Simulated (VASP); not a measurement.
# A VASP study of Nb3Sb (r2SCAN): structure first, properties next, part 2 of 2

What structure does Nb3Sb take at this level, and what are its properties? The start is a cell from a database of measured crystal structures.

VASP 6.6.1, plane waves and PAW; the level of theory is named at each step.

So far. Step 4 (Band structure (r2SCAN)): There is no gap at this level. Step 5 (Total and projected DOS (r2SCAN)): The finer mesh and the other smearing move the Fermi level by +0.01 eV from the 4×4×4 run, a small shift, which tests the Fermi level alone. Of the states within 0.3 eV of the Fermi level, the largest shares in the PAW spheres are Nb d 58 %. The rest lies in smaller channels or between the spheres. The relaxed cell has a = 5.275 Å (conventional setting).

## (6) Band structure (r2SCAN + SOC) (continued)

Electronic bands along the path, in eV, zero at the Fermi level; # counts the bands kept:

```csv
point,#31,#32,#33,#34,#41,#42,#43,#44
Γ,-0.89,-0.89,-0.19,-0.19,2.53,2.53,2.53,2.53
0.45 of the way,-0.93,-0.93,-0.17,-0.17,2.27,2.27,2.28,2.28
X,-1.16,-1.16,-0.62,-0.62,2.22,2.22,2.22,2.22
0.55 of the way,-0.55,-0.55,-0.49,-0.49,1.33,1.33,1.50,1.50
M,0.02,0.02,0.07,0.07,0.58,0.58,0.59,0.59
0.55 of the way,-0.78,-0.78,-0.34,-0.34,2.06,2.06,2.38,2.39
Γ,-0.89,-0.89,-0.19,-0.19,2.53,2.53,2.53,2.53
0.45 of the way,-0.61,-0.61,-0.35,-0.35,2.05,2.05,2.07,2.07
R,-0.21,-0.21,-0.17,-0.17,-0.11,-0.11,-0.11,-0.11
0.45 of the way,-0.60,-0.60,-0.23,-0.23,0.93,0.93,0.93,0.93
X,-1.16,-1.16,-0.62,-0.62,2.22,2.22,2.22,2.22
jump to M,0.02,0.02,0.07,0.07,0.58,0.58,0.59,0.59
0.45 of the way,-0.19,-0.19,-0.15,-0.15,0.42,0.42,0.62,0.62
R,-0.21,-0.21,-0.17,-0.17,-0.11,-0.11,-0.11,-0.11
```

Of the projections kept (Nb, Sb), the largest for each band there; the rest of the weight can lie on other orbitals:

```csv
point,#31,#32,#33,#34,#41,#42,#43,#44
Γ,Nb 0.97,Nb 0.97,Nb 0.99,Nb 0.99,Nb 1.00,Nb 1.00,Nb 1.00,Nb 1.00
X,Nb 0.98,Nb 0.98,Nb 0.96,Nb 0.96,Nb 0.98,Nb 0.98,Nb 0.98,Nb 0.98
M,Nb 1.00,Nb 1.00,Nb 1.00,Nb 1.00,Nb 0.97,Nb 0.97,Nb 0.89,Nb 0.89
Γ,Nb 0.97,Nb 0.97,Nb 0.99,Nb 0.99,Nb 1.00,Nb 1.00,Nb 1.00,Nb 1.00
R,Nb 0.96,Nb 0.96,Nb 0.96,Nb 0.96,Nb 0.96,Nb 0.96,Nb 0.96,Nb 0.96
X,Nb 0.98,Nb 0.98,Nb 0.96,Nb 0.96,Nb 0.98,Nb 0.98,Nb 0.98,Nb 0.98
```

There is no gap at this level.

Of the bands kept, 14 cross the Fermi level on this path (spinor bands, one electron each).

## (7) Electric field gradients (r2SCAN)

This step: r2SCAN; plane waves and PAW (Nb_sv, Sb) (VASP 6.6.1).

Field gradients probe how far the charge around each nucleus departs from cubic symmetry; LASPH keeps the non-spherical terms inside the spheres.

Input file INCAR:

```
SYSTEM = Nb3Sb
PREC = Accurate
ENCUT = 400
EDIFF = 1E-07
NELM = 100
ISMEAR = 1
SIGMA = 0.2
LREAL = .FALSE.
ALGO = Normal
METAGGA = R2SCAN
LASPH = .TRUE.
NBANDS = 54
LORBIT = 11
LWAVE = .FALSE.
LCHARG = .FALSE.
KPAR = 4
LEFG = .TRUE.
```

Input file POSCAR:

```
Nb3Sb
1.0
    5.2746410823      0.0000000000      0.0000000000
    0.0000000000      5.2746410823      0.0000000000
    0.0000000000      0.0000000000      5.2746410823
Nb Sb
6 2
Direct
    0.2500000000      0.0000000000      0.5000000000
    0.5000000000      0.7500000000      0.0000000000
    0.7500000000      0.0000000000      0.5000000000
    0.5000000000      0.2500000000      0.0000000000
    0.0000000000      0.5000000000      0.7500000000
    0.0000000000      0.5000000000      0.2500000000
    0.0000000000      0.0000000000      0.0000000000
    0.5000000000      0.5000000000      0.5000000000
```

Input file KPOINTS:

```
Automatic mesh
0
Gamma
4 4 4
0 0 0
```

The projector-augmented-wave data sets are Nb_sv and Sb (PBE family, release 64).

The run is started by

```
> mpirun -np 4 vasp_std
```

Run time: 76 s. Hardware: 4 MPI ranks of AMD EPYC 7R13 (Zen 3), shared host; peak memory 0.86 GiB; 4.7 min of CPU time.

Numbers from this step:

| Quantity | Value |
| --- | --- |
| bands | 54 |
| free energy (TOTEN) | -203.3380 eV |
| energy at zero smearing | -203.3436 eV |
| pressure | 0.005503 GPa |

Electric field gradients, by row:

```csv
atom,Vxx (V/Å²),Vyy (V/Å²),Vzz (V/Å²),asymmetry
Nb1,-15.54,-15.54,31.09,0
Nb2,-15.54,-15.54,31.09,0
Nb3,-15.54,-15.54,31.09,0
Nb4,-15.54,-15.54,31.09,0
Nb5,-15.54,-15.54,31.09,0
Nb6,-15.54,-15.54,31.09,0
Sb7,0,0,0,-
Sb8,0,0,0,-
```

The largest gradient, 31.09 V/Å², sits on Nb1 and like sites; times the quadrupole moment of a nucleus that has one, it gives the coupling that NMR and NQR see.

## (8) Zone-centre phonons (r2SCAN)

Zone-centre modes test whether the atoms sit at a minimum within this cell. IBRION = 6 takes the force constants from differences of forces between displaced cells, so the forces must be tight.

INCAR: that of step 7 with these lines changed.

```diff
@@ -3,3 +3,3 @@
 ENCUT = 400
-EDIFF = 1E-07
+EDIFF = 1E-08
 NELM = 100
@@ -16,2 +16,6 @@
 KPAR = 4
-LEFG = .TRUE.
+IBRION = 6
+NFREE = 2
+POTIM = 0.015
+ISIF = 2
+NSW = 1
```

POSCAR is that of step 7.

Input file KPOINTS:

```
Automatic mesh
0
Gamma
6 6 6
0 0 0
```

The run is started by

```
> mpirun -np 4 vasp_std
```

Elapsed: 28 min, on 4 MPI ranks; peak memory 2.5 GiB; 1.8 h of CPU time.

The last energy, forces, stress and levels in OUTCAR belong to the last displaced cell, not to the cell of POSCAR.

Numbers from this step:

```
irreducible k-points      : 20
pressure of the cell      : 0.1095 GPa
largest force of the cell : 0 eV/Å
```

Modes at Γ, with each element's share of the kinetic energy:

```csv
mode,frequency (cm⁻¹),symmetry,Nb %,Sb %
1,-0.1,acoustic,70,30
2,-0.1,acoustic,70,30
3,-0.1,acoustic,70,30
4,111.8,T2u,41,59
5,111.8,T2u,41,59
6,111.8,T2u,41,59
7,145.4,T1g,100,0
8,145.4,T1g,100,0
9,145.4,T1g,100,0
10,147.6,T2g,100,0
11,147.6,T2g,100,0
12,147.6,T2g,100,0
13,151.0,T1u,80,20
14,151.0,T1u,80,20
15,151.0,T1u,80,20
16,188.9,T1u,51,49
17,188.9,T1u,51,49
18,188.9,T1u,51,49
19,212.8,T2u,59,41
20,212.8,T2u,59,41
21,212.8,T2u,59,41
22,229.1,A2g,100,0
23,238.3,Eg,100,0
24,238.3,Eg,100,0
```

Displacements in mode 4 (111.8 cm⁻¹), the largest set to 1:
```
Nb1  0.00 -0.26  0.13
Nb2  0.68  0.00 -0.13
Nb3  0.00 -0.26  0.13
Nb4  0.68  0.00 -0.13
Nb5 -0.68  0.26  0.00
Nb6 -0.68  0.26  0.00
Sb7  1.00  0.38  0.20
Sb8 -1.00 -0.38 -0.20
```

Displacements in mode 16 (188.9 cm⁻¹), the largest set to 1:
```
Nb1 -0.28 -0.06  0.01
Nb2  0.79  0.02  0.01
Nb3 -0.28 -0.06  0.01
Nb4  0.79  0.02  0.01
Nb5  0.79 -0.06  0.00
Nb6  0.79 -0.06  0.00
Sb7 -1.00  0.07 -0.01
Sb8 -1.00  0.07 -0.01
```

The three acoustic modes lie within 0.1 cm⁻¹ of zero, and all others are real. By the characters of their eigenvectors the optical modes sort into (cm⁻¹) Raman active: T2g 148, Eg 238; infrared active: T1u 151, T1u 189; silent: T2u 112, T1g 145, T2u 213, A2g 229. With a centre of inversion no mode is active in both.

## (9) What came out

```
relaxed volume                            : 18.34 Å³/atom
relaxed conventional cell a, b, c         : 5.275, 5.275, 5.275 Å
space group after relaxing, within 0.02 Å : Pm-3n (No. 223)
band gap                                  : none, a metal
DOS at the Fermi level                    : 0.798 states/eV/cell
band gap (r2SCAN + SOC)                   : none, a metal
largest field gradient Vzz                : 31.09 V/Å² on Nb1
highest zone-centre mode                  : 238 cm⁻¹
```

What this shows: With r2SCAN, Nb3Sb relaxes to 18.34 Å³/atom in space group Pm-3n (held by the symmetry of the run) and comes out as a metal. Against the listed cell the volume lies +0.6 %. Band structure (r2SCAN): Of the bands kept, 7 cross the Fermi level on this path. Band structure (r2SCAN + SOC): Of the bands kept, 14 cross the Fermi level on this path (spinor bands, one electron each). Zone-centre phonons (r2SCAN): The highest mode in this list at Γ, 238.3 cm⁻¹, is mostly motion of Nb (100 % of the kinetic energy). The k-sampling is coarse for a metal, so the Fermi level, pressures and the shape of the cell carry errors. Modes at Γ alone can't show that the crystal is stable at other wave vectors. No search among competing phases was made, and a listed structure need not be the one stable at ambient conditions. All values are for a static lattice at zero temperature.

[Lines on the potential files, build, host, timing and source positions are cut from VASP's logs without a mark.]

[Logs are printed without paths, hosts, clocks, repeated set-up lines and the standing remarks that a program may print on its own settings, such as how far it seeks lower states.]

[Hosts, paths, dates, database ids (printed as entryN), source tags and the programs' standing remarks are cut or masked in the printed files.]

[A measured line is paired with the nearest computed mode of its activity, which favours agreement.]

[In band tables of VASP the shares of atoms and orbitals are scaled to a sum of 1 inside the atoms' spheres.]
